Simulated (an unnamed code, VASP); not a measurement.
# Te2Pt in two plane-wave programs, part 2 of 2

Aim: how closely do two programs agree when they are given the same cell, functional and k mesh? The cell is taken from a series of runs on this material, whose earlier steps may have relaxed, scaled, displaced or heated it; both programs get it as it stands.

VASP 6.6.1 and the unnamed code.

So far: The structure; VASP: relaxation of cell and atoms, BLYP with D3(BJ).

## Step 3: unnamed code: relaxation of cell and atoms, BLYP with D3(BJ)

Level of this step: the unnamed code beside VASP: Kohn-Sham DFT, plane waves, BLYP with D3(BJ) (unnamed code).

The unnamed code runs on its default PAW (the set named soft_2) files.

The same cell, functional (in two slightly different forms), mesh and smearing now go to the unnamed code, which takes its cutoff from its data sets.

File input.yaml:

```yaml
crystal:
  lattice:
    - [4.0259, 0.0, 0.0]
    - [-2.01295, 3.4865316731, 0.0]
    - [0.0, 0.0, 5.2209]
  atoms:
    - { symbol: Te, position: [0.3333333333, 0.6666666667, 0.254] }
    - { symbol: Te, position: [0.6666666667, 0.3333333333, 0.746] }
    - { symbol: Pt, position: [0.0, 0.0, 0.0] }
kpoints:
  mp_grid: { grid: [12, 12, 8] }
hamiltonian:
  xc: blyp
  dispersion: d3bj
scf:
  occupations: { method: gaussian, width: 0.1 }
output:
  forces: true
  stress: true
  eigenvalues: true
relax:
  adjacent_minimum: "off"
  f_tol: 0.005
  max_steps: 60
  cell: { stress_tol: 0.03 }
```

Launch:

```console
dft run input.yaml --threads 4 --pin off --max-ram 8192MiB --backend cpu --events-out ev --progress --plain --runs-dir out
```

Numbers of over 12 decimals in the logs are rounded to 6 here.

What it wrote:

```text
Engine: dft, aarch64-unknown-linux-gnu
Pseudopotentials: kind: paw
Pseudopotential: Te, paw, valence charge 16, recommended cutoff 420 eV (normal), Te.paw
Pseudopotential: Pt, paw, valence charge 18, recommended cutoff 420 eV (normal), Pt.paw
Functional definition: BLYP
  parameter beta = 0.0042
  parameter a = 0.04918
  parameter b = 0.132
  parameter c = 0.2533
  parameter d = 0.349
  exchange = b88_x(beta = beta)
  correlation = lyp_c(a = a, b = b, c = c, d = d)
Crystal: 3 atoms, lattice volume = 73.283 Å³
Basis set: ecut = 420 eV, 1421 PW (Γ), exchange–correlation on 54×54×72 points (8 copies of the dense FFT grid, shifted against one another)
Bands: 30, of which v1, the nominal top of the filled ones, is band 25 counted from 1 (24 counted from 0)
Symmetry: 12 space group operations
Space group: P-3m1 (ITA 164), of the structure as read, at distance tolerance 4.2e-5 Å
k-points: 131 of 1152
Non-local potential: Te, projectors of the file, l = 0: 2, l = 1: 2, l = 2: 2, l = 3: 2
Non-local potential: Pt, projectors of the file, l = 0: 3, l = 1: 2, l = 2: 2, l = 3: 1
PAW form: soft (Blöchl's): semilocal exchange-correlation on the pseudo side does not see the compensation charge
PAW frozen core: Te, regenerated for the run's functional, and the local potential with it (the file was generated under x = pbe(κ = 0.804, μ = 0.219515), c = pbe(β = 0.066725))
PAW frozen core: Pt, regenerated for the run's functional, and the local potential with it (the file was generated under x = pbe(κ = 0.804, μ = 0.219515), c = pbe(β = 0.066725))
PAW one-centre angular grid: Te, 590 points (default); XC on 64 Gauss nodes
PAW one-centre angular grid: Pt, 590 points (default); XC on 64 Gauss nodes
Initial density: superposition of atomic densities (neutral atoms: chi_scale 0, normalization atom), corrected by the library's trained network
Initial wavefunctions: pseudopotential atomic-orbital guess
Functional: x = b88, c = lyp
SCF iter   1: F=—  HF=-26548.063003 eV  |F-HF|=—  |Δ(HF+E_count)|=         —  Δρ=6.64e-3  dr2=3.30e-2  ethr=1.77e-3  ⟨swp⟩=6.2  Hψ=16874  notcnv=0
preconditioner: auto → LDOS  [metal: Δε(μ)=0.006 eV  Ē_g=9.156 eV  σ=0.100 eV  W_gap=0.03  n_scr=22 (ndim 8)  ℏωp=20.3 eV  f_vac=0.014  D(μ)=1.12/eV (n_scr^D=2)  β→1.0]
SCF iter   2: F=—  HF=-26548.052526 eV  |F-HF|=—  |Δ(HF+E_count)|=   1.05e-2  Δρ=1.46e-3  dr2=1.10e-3  ethr=6.61e-5  ⟨swp⟩=2.0  Hψ=6826  notcnv=0  defer=65
SCF iter   3: F=—  HF=-26548.052485 eV  |F-HF|=—  |Δ(HF+E_count)|=   4.11e-5  Δρ=7.43e-4  dr2=3.69e-4  ethr=2.20e-6  ⟨swp⟩=2.0  Hψ=7115  notcnv=0  defer=65
SCF iter   4: F=—  HF=-26548.052355 eV  |F-HF|=—  |Δ(HF+E_count)|=   1.30e-4  Δρ=2.42e-4  dr2=3.77e-5  ethr=7.37e-7  ⟨swp⟩=3.0  Hψ=7768  notcnv=0  defer=65
SCF iter   5: F=—  HF=-26548.052344 eV  |F-HF|=—  |Δ(HF+E_count)|=   1.16e-5  Δρ=6.23e-5  dr2=3.38e-6  ethr=7.55e-8  ⟨swp⟩=2.0  Hψ=6586  notcnv=0  defer=65
SCF iter   6: F=-26548.052343 eV  HF=-26548.052343 eV  |F-HF|=1.08e-9  |Δ(HF+E_count)|=   1.25e-6  Δρ=7.66e-6  dr2=3.59e-8  ethr=2.00e-10  ⟨swp⟩=7.5  Hψ=22747  notcnv=0
SCF 1 converged in 6 iterations: F = -26548.052343 eV  dr2 = 3.59e-8
  greatest PAW one-centre occupation: 1.000 electrons in one spin orbital (limit 2), on the Pt atom at site 2 (counted from 0), in its partial waves of l = 0
relax step   1: F+E_penalty+E_count = -26548.05234255 eV  Δ(F+E_penalty+E_count) = +0.000e0 eV  max|allowed force component| = 1.056e0 eV/Å  Δτ_max = 0.0000 Å  P = +4.161 GPa  Ω = 73.283 Å³  (6 SCF iters, dr2 threshold 1.00e-7 eV, accepted)
[...]
relax step   3: F+E_penalty+E_count = -26548.14674997 eV  Δ(F+E_penalty+E_count) = -9.441e-2 eV  max|allowed force component| = 1.079e-1 eV/Å  Δτ_max = 0.0946 Å  P = -0.511 GPa  Ω = 73.660 Å³  energy of the carried Pulay correction = -1.008e-4 eV  (9 SCF iters, accepted)
[...]
relax step   4: F+E_penalty+E_count = -26548.14881276 eV  Δ(F+E_penalty+E_count) = -2.063e-3 eV  max|allowed force component| = 1.479e-2 eV/Å  Δτ_max = 0.0058 Å  P = -0.100 GPa  Ω = 73.404 Å³  energy of the carried Pulay correction = -3.252e-5 eV  (4 SCF iters, dr2 threshold 3.00e-7 eV, accepted)
[...]
relax step   5: F+E_penalty+E_count = -26548.14892535 eV  Δ(F+E_penalty+E_count) = -1.126e-4 eV  max|allowed force component| = 5.077e-4 eV/Å  Δτ_max = 0.0004 Å  P = +0.005 GPa  Ω = 73.310 Å³  energy of the carried Pulay correction = -7.368e-6 eV  (3 SCF iters, dr2 threshold 8.97e-8 eV, accepted)
[...]
relax step   6: F+E_penalty+E_count = -26548.14893646 eV  Δ(F+E_penalty+E_count) = -1.111e-5 eV  max|allowed force component| = 5.236e-4 eV/Å  Δτ_max = 0.0000 Å  P = +0.004 GPa  Ω = 73.310 Å³  stress off target by 1.16e-2 GPa  SCF on the basis re-selected at this cell (its energy is not comparable with the rows above)  (6 SCF iters)
basis re-selected at this cell: Δ(F+E_penalty+E_count) = -1.111e-5 eV, ΔP = -0.001 GPa vs the last step (what re-selecting the basis moved, of the pressure what is left beyond the Pulay correction that the steps carried, after the strain that the cell walked since its last selection, with what the two solves' SCF thresholds leave and, on support functions, any second-order correction that the steps lacked; it is no measure of the basis error at this ecutwfc). The dense FFT grid was sized anew with the basis: this SCF ran on 30×30×36 points, the steps before it on 27×27×36, so part of this shift can come from that change (see relax.cell in the input reference). [rest of the remark cut]
SCF converged after 6 iterations
Free energy (F): -26548.148936 eV
Harris-Foulkes:  -26548.148936 eV  (|F-HF|=1.09e-11)
Internal energy: -26548.142043 eV  (E = F + TS)
E sigma→0 (E₀):  -26548.145490 eV
Entropy (-TS):   -0.006893 eV (-2.298 meV/atom)
Fermi energy:    14.189287 eV
--- Per-component energies (eV) ---
  E_band       = -671.195863
  E_kinetic    = 1004.842215
  E_local      = -4356.645872  (includes V_loc(G=0)·N_el)
  E_nonlocal   = -426.826991
  E_hartree    = 2326.630235
  E_xc         = -504.944117
  E_vxc        = -503.142051  (∫ρ·V_xc dr)
  E_paw        = -18846.924743  (= ΣΔE_a)
  E_vpaw       = -1042.683497  (= ΣTr[D̂ρ^β])
  E_aug_tail   = -0.000199  (compensation charges beyond the density's cutoff)
  E_ewald      = -5740.430712
  E_disp       = -3.926129  (pairwise vdW)
  E_core_change = 0.084269  (= ΣΔE_core)
  E_smearing   = -0.006893  (= −TS)
  E_closure    = 0.000000  (closes the sum)
  Σ components = -26548.148936   (vs F -26548.148936, Δ=0.00e0)
--- Forces (eV/Å), atoms counted from 1 ---
  atom   1  Te     0.00000000     0.00000000    -0.00052356
  atom   2  Te    -0.00000000    -0.00000000     0.00052356
  atom   3  Pt    -0.00000000    -0.00000000     0.00000000
  max |Σ_I F_I| component: 7.23e-19 eV/Å
--- Stress (GPa, compression-positive) ---
        0.011440      -0.000000       0.000000
       -0.000000       0.011440       0.000000
        0.000000       0.000000      -0.011608
  P = ⅓ Tr σ = 0.0038 GPa (0.038 kbar)
--- Band table (eV; the first three rows and the last of 131) ---
  k-point 0: bands = [... 21 lower, 11.5635, 13.7488, 13.7488, 14.8817, 14.8817, 15.6530, 17.2436, 18.3347, ... 1 higher]
  k-point 1: bands = [... 21 lower, 11.5812, 13.5427, 13.5427, 15.1444, 15.1444, 15.2281, 17.3175, 18.7100, ... 1 higher]
  k-point 2: bands = [... 21 lower, 11.6381, 13.1952, 13.1952, 14.3023, 15.6549, 15.6549, 17.6875, 19.3458, ... 1 higher]
  k-point 130: bands = [... 21 lower, 10.3444, 10.8938, 11.5995, 11.5995, 16.7926, 16.7926, 19.9690, 21.1790, ... 1 higher]
--- Relaxed structure (5 steps of the walk, 4 accepted, 1 SCFs on fresh bases) ---
  F+E_penalty+E_count = -26548.14893646 eV   max|allowed force component| = 5.236e-4 eV/Å   (the final SCF, on the basis selected at the relaxed cell)
  cell:  # Å, volume = 73.3103 Å³
    - [4.061635, 0, -2.465502236709362e-18]
    - [-2.030818, 3.517479, 1.2327511183546818e-18]
    - [-3.1973324294264914e-18, 0, 5.131359]
  atoms:
    - { symbol: Te, position: [0.333333, 0.666667, 0.270924] }
    - { symbol: Te, position: [0.666667, 0.333333, 0.729076] }
    - { symbol: Pt, position: [0, 0, -1.107550726232902e-19] }
```

Wall time 20 s (4 threads of Arm Neoverse V2, shared host); peak memory 0.56 GiB.

In the SCF lines HF is the Harris–Foulkes energy and dr2 the Hartree energy of the density residual, in eV; the loop may stop once dr2 is under the threshold and the program's other checks hold. Hψ counts applications of the Hamiltonian.

## Step 4: Side by side

Known differences besides the potentials themselves: the data sets hold 50 valence electrons in the unnamed code (on its default PAW (the set named soft_2) files) and 22 in VASP; the cutoff is 420 eV in the unnamed code and 500 eV in VASP; the unnamed code makes its cores anew for this functional, VASP keeps those of its PBE data sets; VASP's log shows a relativistic correction to its local exchange, the unnamed code's none; the unnamed code adds a Pulay correction to the stress that steers its cell, VASP none. Total energies have different zeros and are not compared.

The two programs side by side:

| quantity | unnamed code | VASP | difference |
| --- | --- | --- | --- |
| volume (Å³) | 73.31 | 73.51 | -0.27 % |
| edge a after relaxation, in the typed setting (Å) | 4.062 | 4.067 | -0.15 % |
| edge c after relaxation, in the typed setting (Å) | 5.131 | 5.131 | +0.02 % |

## Step 5: Results

| Item | Value |
| --- | --- |
| difference in volume (relaxation of cell and atoms, BLYP with D3(BJ)) | -0.27 % |

The difference in volume is -0.27 % (relaxation of cell and atoms, BLYP with D3(BJ)), within the 1.2 % picked in this series as the mark of a large difference, as far as the stopping tolerances let one tell. The data sets hold unlike numbers of valence electrons (50 in the unnamed code and 22 in VASP), so part of the differences may come from the potentials. 3 further pairs of this series are not shown here. Such differences can come from data sets, numerical settings and the points named under the comparisons, not from the functional's error against experiment.

[Lines on the potential files, build, host, timing and source positions are cut from VASP's logs without a mark.]

[Logs are printed without paths, hosts, clocks, repeated set-up lines and the standing remarks that a program may print on its own settings, such as how far it seeks lower states.]

[Hosts, paths, dates, database ids (printed as entryN), source tags and the programs' standing remarks are cut or masked in the printed files.]

[VASP runs that did not converge can be left out without a line of their own.]
